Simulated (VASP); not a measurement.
# YS (Fm-3m) in VASP: notebook

Runs on YS. Level: PBEsol+D3(BJ). Tasks: relaxation of cell and atoms, single point.

Program: VASP 6.6.1. These are calculated values, not measurements. Logs are shortened: lines on timing, memory, paths and dates and some standing lists are left out, and cuts for length are marked.

### 1 The cell of the first run

The structure is cubic, space group Fm-3m (No. 225). The conventional cell has a = 5.401 Å, b = 5.401 Å, c = 5.401 Å, α = 90.00°, β = 90.00°, γ = 90.00°. Within 3.6 Å of Y (site symmetry m-3m) lie 6 S at 2.70 Å. S (site symmetry m-3m) has 6 Y at 2.70 Å within 3.6 Å.

### 2 Relaxation of cell and atoms, PBEsol+D3(BJ)

Input file INCAR:

```
PREC     = Accurate       # precision mode
ENCUT    = 500            # plane-wave cutoff, eV
EDIFF    = 1E-7           # SCF threshold, eV
ISMEAR   = -1             # smearing method
SIGMA    = 0.15           # smearing width, eV
LREAL    = False          # projectors in reciprocal space
LASPH    = True           # aspherical terms in the spheres
NELM     = 120            # most SCF steps
ALGO     = Normal         # electronic algorithm
ISIF     = 3              # what is computed and relaxed
LWAVE    = False          # write WAVECAR
LCHARG   = False          # write CHGCAR
GGA      = PS             # functional
IVDW     = 12             # dispersion correction
IBRION   = 2              # ionic algorithm
NSW      = 80             # ionic steps
EDIFFG   = -0.001         # ionic threshold
GGA_COMPAT= False        
NELMIN   = 4
```

Input file KPOINTS:

```
Automatic mesh
0
Gamma
  14 14 14
```

Input file POSCAR:

```
YS
1.0
    0.0000000000      2.7007332977      2.7007332977
    2.7007332977      0.0000000000      2.7007332977
    2.7007332977      2.7007332977      0.0000000000
Y S
1 1
Direct
    0.5000000000      0.5000000000      0.5000000000
    0.0000000000      0.0000000000      0.0000000000
```

Potentials or basis: VASP PAW PBE potentials, release 64 (Y_sv, S).

The run is started by

```bash
$ cat potpaw_PBE.64/Y_sv/POTCAR potpaw_PBE.64/S/POTCAR > POTCAR
$ mpirun -np 1 vasp_std > vasp.out
```

OUTCAR:

```text
PREC = Accurate
   ENCUT = 500
   EDIFF = 1E-7
   ISMEAR = -1
   LREAL = False
   LASPH = True
   NELM = 120
   ISIF = 3
   GGA = PS
   IVDW = 12
   IBRION = 2
   NSW = 80
   EDIFFG = -0.001
   NELMIN = 4
 IVDW          = 12

 ion  position               nearest neighbor table
   1  0.500  0.500  0.500-   2 2.70   2 2.70   2 2.70   2 2.70   2 2.70   2 2.70
   2  0.000  0.000  0.000-   1 2.70   1 2.70   1 2.70   1 2.70   1 2.70   1 2.70

  LATTYP: Found a face centered cubic cell.
 ALAT       =     5.4014665954

  Lattice vectors:

 A1 = (   0.0000000000,   2.7007332977,   2.7007332977)
 A2 = (   2.7007332977,   0.0000000000,   2.7007332977)
 A3 = (   2.7007332977,   2.7007332977,   0.0000000000)

Analysis of symmetry for initial positions (statically):
=====================================================================
 Subroutine PRICEL returns:
 Original cell was already a primitive cell.

 Routine SETGRP: Setting up the symmetry group for a
 face centered cubic supercell.

 Subroutine GETGRP returns: Found 48 space group operations
 (whereof 48 operations were pure point group operations)
 out of a pool of 48 trial point group operations.

The static configuration has the point symmetry O_h .

Analysis of symmetry for dynamics (positions and initial velocities):
=====================================================================
 Subroutine PRICEL returns:
 Original cell was already a primitive cell.

 Routine SETGRP: Setting up the symmetry group for a
 face centered cubic supercell.

 Subroutine GETGRP returns: Found 48 space group operations
 (whereof 48 operations were pure point group operations)
 out of a pool of 48 trial point group operations.

The dynamic configuration has the point symmetry O_h .

 Subroutine INISYM returns: Found 48 space group operations
 (whereof 48 operations are pure point group operations),
 and found     1 'primitive' translations

----------------------------------------------------------------------------------------

                                     Primitive cell

  volume of cell :      39.3981

  direct lattice vectors                    reciprocal lattice vectors
     0.000000000  2.700733298  2.700733298    -0.185134904  0.185134904  0.185134904
     2.700733298  0.000000000  2.700733298     0.185134904 -0.185134904  0.185134904
     2.700733298  2.700733298  0.000000000     0.185134904  0.185134904 -0.185134904

  length of vectors
     3.819413658  3.819413658  3.819413658     0.320663060  0.320663060  0.320663060

  position of ions in fractional coordinates (direct lattice)
     0.500000000  0.500000000  0.500000000
     0.000000000  0.000000000  0.000000000

  ion indices of the primitive-cell ions
   primitive index   ion index
                 1           1
                 2           2

----------------------------------------------------------------------------------------

 KPOINTS: Automatic mesh

Automatic generation of k-mesh.
 Grid dimensions read from file:
 generate k-points for:   14   14   14

 Generating k-lattice:

  Cartesian coordinates                     Fractional coordinates (reciprocal lattice)
    -0.013223922  0.013223922  0.013223922     0.071428571  0.000000000  0.000000000
     0.013223922 -0.013223922  0.013223922     0.000000000  0.071428571  0.000000000
     0.013223922  0.013223922 -0.013223922     0.000000000  0.000000000  0.071428571

  Length of vectors
     0.022904504  0.022904504  0.022904504

  Shift w.r.t. Gamma in fractional coordinates (k-lattice)
     0.000000000  0.000000000  0.000000000

 Subroutine IBZKPT returns following result:
 ===========================================

 Found    104 irreducible k-points:

 Following reciprocal coordinates:
            Coordinates               Weight
  0.000000  0.000000  0.000000      1.000000
  0.071429  0.000000  0.000000      8.000000
  0.142857  0.000000  0.000000      8.000000
  0.214286  0.000000  0.000000      8.000000
  0.285714  0.000000  0.000000      8.000000
  0.357143  0.000000  0.000000      8.000000
[... 16 lines left out ...]
  0.214286  0.142857  0.000000     24.000000
  0.285714  0.142857  0.000000     24.000000
 [... further k-points ...]
   k-points           NKPTS =    104   k-points in BZ     NKDIM =    104   number of bands    NBANDS=     12
   number of dos      NEDOS =    301   number of ions     NIONS =      2
   total plane-waves  NPLWV =  21952
   dimension x,y,z NGX =    28 NGY =   28 NGZ =   28
   dimension x,y,z NGXF=    56 NGYF=   56 NGZF=   56
   ions per type =               1   1
   NGX,Y,Z   is equivalent  to a cutoff of  12.19, 12.19, 12.19 a.u.
   NGXF,Y,Z  is equivalent  to a cutoff of  24.37, 24.37, 24.37 a.u.
 SYSTEM =  unknown system
   PREC   = accura    normal or accurate (medium, high low for compatibility)
   ISTART =      0    job   : 0-new  1-cont  2-samecut
   ICHARG =      2    charge: 1-file 2-atom 10-const
   ISPIN  =      1    spin polarized calculation?
   LNONCOLLINEAR =      F non collinear calculations
   LSORBIT =      F    spin-orbit coupling
   LASPH  =      T    aspherical Exc in radial PAW
   ENCUT  =  500.0 eV  36.75 Ry    6.06 a.u.   6.96  6.96  6.96*2*pi/ulx,y,z
   NELM   =    120;   NELMIN=  4; NELMDL= -5     # of ELM steps
   EDIFF  = 0.1E-06   stopping-criterion for ELM
   LREAL  =      F    real-space projection
   EDIFFG = -.1E-02   stopping-criterion for IOM
   NSW    =     80    number of steps for IOM
   IBRION =      2    ionic relax: 0-MD 1-quasi-New 2-CG
   NFREE  =      1    steps in history (QN), initial steepest desc. (CG)
   ISIF   =      3    stress and relaxation
   ISYM   =      2    0-nonsym 1-usesym 2-fastsym
   POTIM  = 0.5000    time-step for ionic-motion
   TEBEG  =    0.0;   TEEND  =   0.0 temperature during run
   PSTRESS=    0.0 pullay stress
   NELECT =      17.0000    total number of electrons
   NUPDOWN=      -1.0000    fix difference up-down
   EMIN   =  10.00;   EMAX   =-10.00  energy-range for DOS
   EFERMI =   0.00;   METHOD = LEGACY
   ISMEAR =    -1;   SIGMA  =   0.15  broadening in eV -4-tet -1-fermi 0-gaus
   EFERMI_NEDOS =   21; number of points for ismear=-14 and -15
   IALGO  =     38    algorithm
   IMIX   =      4    mixing-type and parameters
     AMIX     =   0.40;   BMIX     =  1.00
     AMIX_MAG =   1.60;   BMIX_MAG =  1.00
  volume/ion in A,a.u.               =      19.70       132.94
  Fermi-wavevector in a.u.,A,eV,Ry     =   1.237085  2.337751 20.822065  1.530379
  Thomas-Fermi vector in A             =   2.371666
   LORBIT       =      0    0 simple, 1 ext, 2 COOP (PROOUT), +10 PAW based schemes
   GGA     = PS    functional components
   LHFCALC =     F    Hartree Fock is set to
   AEXX    =    0.0000 exact exchange contribution
   IVDW    =    12    specifies the selected vdW correction
   LEPSILON=     F    determine dielectric tensor
   LRPA    =     F    only Hartree local field effects (RPA)
 conjugate gradient relaxation of ions
 non-spin polarized calculation
  energy-cutoff  :      500.00
  volume of cell :       39.40
 maximum number of plane-waves:      1012
   NGX = 13   NGY = 13   NGZ = 13

--------------------------------------- Ionic step        1  -------------------------------------------

 number of electron      16.9999998 magnetization

 Free energy of the ion-electron system (eV)
  ---------------------------------------------------
  ext. energy  EPLUGINS =         0.00000000
  ---------------------------------------------------
  free energy    TOTEN  =       -15.49120682 eV

  energy without entropy =      -15.42943397  energy(sigma->0) =      -15.46032039

------------------------ aborting loop because EDIFF is reached ----------------------------------------

 Edisp (eV)   -0.84442

 E8    (eV) :    -0.5811

  FORCE on cell =-STRESS in cart. coord.  units (eV):
  Direction    XX          YY          ZZ          XY          YZ          ZX
  --------------------------------------------------------------------------------------
  -------------------------------------------------------------------------------------
  Total       0.02033     0.02033     0.02033     0.00000     0.00000     0.00000
  in kB       0.82688     0.82688     0.82688     0.00000     0.00000     0.00000
  external pressure =        0.83 kB  Pullay stress =        0.00 kB
[... 61 lines left out ...]
  energy  without entropy=      -16.2737581911  energy(sigma->0) =      -16.30469460

--------------------------------------- Ionic step        3  -------------------------------------------

 number of electron      16.9999998 magnetization

 Free energy of the ion-electron system (eV)
  ---------------------------------------------------
  ext. energy  EPLUGINS =         0.00000000
  ---------------------------------------------------
  free energy    TOTEN  =       -15.49184843 eV

  energy without entropy =      -15.43002666  energy(sigma->0) =      -15.46093754

 E-fermi :   7.0766     XC(G=0): -10.8990

 val. band max:        7.0659003391   @ k =   0.5000   0.2143   0.0000
 cond. band min:       7.0842634624   @ k =   0.1429   0.0000   0.0000
 fundamental gap:      0.0183631234
 Fermi energy:         7.0765634866

 k-point     1 :       0.0000    0.0000    0.0000
  band No.  band energies     occupation
      1     -35.9937      2.00000
      2     -15.9562      2.00000
      3     -15.9562      2.00000
      4     -15.9562      2.00000
      5      -8.1490      2.00000
      6       3.7264      2.00000
      7       3.7264      2.00000
      8       3.7264      2.00000
      9       6.8601      1.61783
     10       6.8601      1.61783
     11       6.8601      1.61783
     12       7.7572      0.02117
[... 331 lines left out ...]
 k-point    24 :       0.2857    0.1429    0.0000
  band No.  band energies     occupation
      1     -35.9712      2.00000
      2     -16.2271      2.00000
      3     -16.0104      2.00000
      4     -16.0017      2.00000
      5      -7.4331      2.00000
      6       1.1808      2.00000
      7       2.6031      2.00000
      8       2.8204      2.00000
      9       6.3612      1.98317
     10       8.6529      0.00005
     11       8.7881      0.00002
     12       9.4316      0.00000

 [... further k-points ...]

------------------------ aborting loop because EDIFF is reached ----------------------------------------

 Edisp (eV)   -0.84379

 E8    (eV) :    -0.5806

  FORCE on cell =-STRESS in cart. coord.  units (eV):
  Direction    XX          YY          ZZ          XY          YZ          ZX
  --------------------------------------------------------------------------------------
  -------------------------------------------------------------------------------------
  Total       0.00053     0.00053     0.00053    -0.00000     0.00000     0.00000
  in kB       0.02164     0.02164     0.02164    -0.00000     0.00000     0.00000
  external pressure =        0.02 kB  Pullay stress =        0.00 kB
[... 17 lines left out ...]
  FREE ENERGIE OF THE ION-ELECTRON SYSTEM (eV)
  ---------------------------------------------------
  free  energy   TOTEN  =       -16.3356381739 eV

  energy  without entropy=      -16.2738163970  energy(sigma->0) =      -16.30472729

 reached required accuracy - stopping structural energy minimisation
```

Run time: 1.7 min. Hardware: 1 thread of Intel Xeon 8481C, shared host; peak memory 0.22 GiB.

Results:

- Free energy: -16.3356 eV
- Relaxed volume: 19.71 Å³/atom
- Relaxed cell: a = 3.820 Å, b = 3.820 Å, c = 3.820 Å, α = 60.00°, β = 60.00°, γ = 60.00°
- Space group after relaxing (to 0.1 Å): Fm-3m (No. 225)
- Energy gained by relaxing: 0.0 meV/atom
- Ionic steps: 3
- Pressure after relaxing: 0.0 GPa
- Band gap on the k mesh: zero (an odd number of electrons rules out a gap without spin polarisation)
- Dispersion energy per atom: -0.422 eV

Final structure:
```cif
data_structure
_symmetry_space_group_name_H-M 'P 1'
_symmetry_Int_Tables_number 1
_cell_length_a 3.8203
_cell_length_b 3.8203
_cell_length_c 3.8203
_cell_angle_alpha 60.000
_cell_angle_beta 60.000
_cell_angle_gamma 60.000
_cell_volume 39.43
loop_
_atom_site_label
_atom_site_type_symbol
_atom_site_fract_x
_atom_site_fract_y
_atom_site_fract_z
_atom_site_occupancy
Y1 Y 0.50000 0.50000 0.50000 1
S1 S 0.00000 0.00000 0.00000 1
```

Caveat: the highest band is partly filled, so the run has too few bands; the PAW data sets were made with another functional, which shifts forces and pressure a little; an odd number of electrons without spin polarisation forces a metal; a magnetic or distorted state may lie lower.

### 3 Relaxation of cell and atoms, PBEsol+D3(BJ)

This run uses another cell than the first one, of 20.65 Å³/atom.

Input file INCAR:

```
SYSTEM = YS
ALGO     = Normal         ! electronic algorithm
EDIFF    = 1E-7           ! SCF threshold, eV
EDIFFG   = -0.002         ! ionic threshold
ENCUT    = 500            ! plane-wave cutoff, eV
GGA      = PS             ! functional
GGA_COMPAT= .False.      
IBRION   = 2              ! ionic algorithm
ISIF     = 3              ! what is computed and relaxed
ISMEAR   = 0              ! smearing method
IVDW     = 12             ! dispersion correction
LASPH    = .True.         ! aspherical terms in the spheres
LCHARG   = .False.        ! write CHGCAR
LREAL    = .False.        ! projectors in reciprocal space
LWAVE    = .False.        ! write WAVECAR
NELM     = 120            ! most SCF steps
NELMIN   = 4            
NSW      = 100            ! ionic steps
PREC     = Accurate       ! precision mode
SIGMA    = 0.1            ! smearing width, eV
```

Input file KPOINTS:

```
k-points
0
Gamma
  14 14 14
  0 0 0
```

Input file POSCAR:

```
YS
1.0
    0.0000000000      2.7436500000      2.7436500000
    2.7436500000      0.0000000000      2.7436500000
    2.7436500000      2.7436500000      0.0000000000
Y S
1 1
Direct
    0.5000000000      0.5000000000      0.5000000000
    0.0000000000      0.0000000000      0.0000000000
```

Potentials or basis: VASP PAW PBE potentials, release 64 (Y_sv, S).

The run is started by

```bash
$ cat potpaw_PBE.64/Y_sv/POTCAR potpaw_PBE.64/S/POTCAR > POTCAR
$ mpirun -np 1 vasp_std > vasp.out
```

Wall time 3.8 min (1 thread of Intel Xeon (Emerald Rapids), shared host); peak memory 0.23 GiB.

Results (log left out):

```yaml
Free_energy: -16.3059 eV
Relaxed_volume: 19.69 Å³/atom
Relaxed_cell: a = 3.819 Å, b = 3.819 Å, c = 3.819 Å, α = 60.00°, β = 60.00°, γ = 60.00°
Space_group_after_relaxing_to_0.1_Å: Fm-3m (No. 225)
Energy_gained_by_relaxing: 15.0 meV/atom
Ionic_steps: 6
Pressure_after_relaxing: 0.0 GPa
Band_gap_on_the_k_mesh: zero (an odd number of electrons rules out a gap without spin polarisation)
Dispersion_energy_per_atom: -0.422 eV
```

The path:
| step | energy change (eV) | largest force (eV/Å) | pressure (GPa) | volume (Å³) |
| --- | --- | --- | --- | --- |
| 1 | 0.0000 | 0.0000 | -4.79 | 41.31 |
| 2 | -0.0038 | 0.0000 | 5.27 | 37.72 |
| 3 | -0.0300 | 0.0000 | -0.03 | 39.39 |
| 4 | -0.0300 | 0.0000 | 0.08 | 39.36 |
| 5 | -0.0300 | 0.0000 | -0.06 | 39.41 |
| 6 | -0.0300 | 0.0000 | 0.00 | 39.38 |

Final structure:
```xyz
2
Lattice="0.0000 2.7004 2.7004 2.7004 0.0000 2.7004 2.7004 2.7004 0.0000" Properties=species:S:1:pos:R:3 pbc="T T T"
Y     2.7004    2.7004    2.7004
S     0.0000    2.7004    2.7004
```

Levels at points of the mesh, in eV from the Fermi level:
```csv
k point,band 7,band 8,band 9,band 10,band 11,band 12
"(0.00, 0.00, 0.00)",-3.35,-3.35,-0.22,-0.22,-0.22,0.68
"(0.50, 0.00, 0.00)",-5.36,-5.36,2.12,2.93,2.99,2.99
"(0.50, 0.50, 0.00)",-4.07,-4.07,-2.51,2.01,3.50,4.10
```

Caveat: the PAW data sets were made with another functional, which shifts forces and pressure a little; an odd number of electrons without spin polarisation forces a metal; a magnetic or distorted state may lie lower.

(Part 1 of 2 ends here.)

The gap in the log of VASP goes by the Fermi energy; the results here count the filled bands.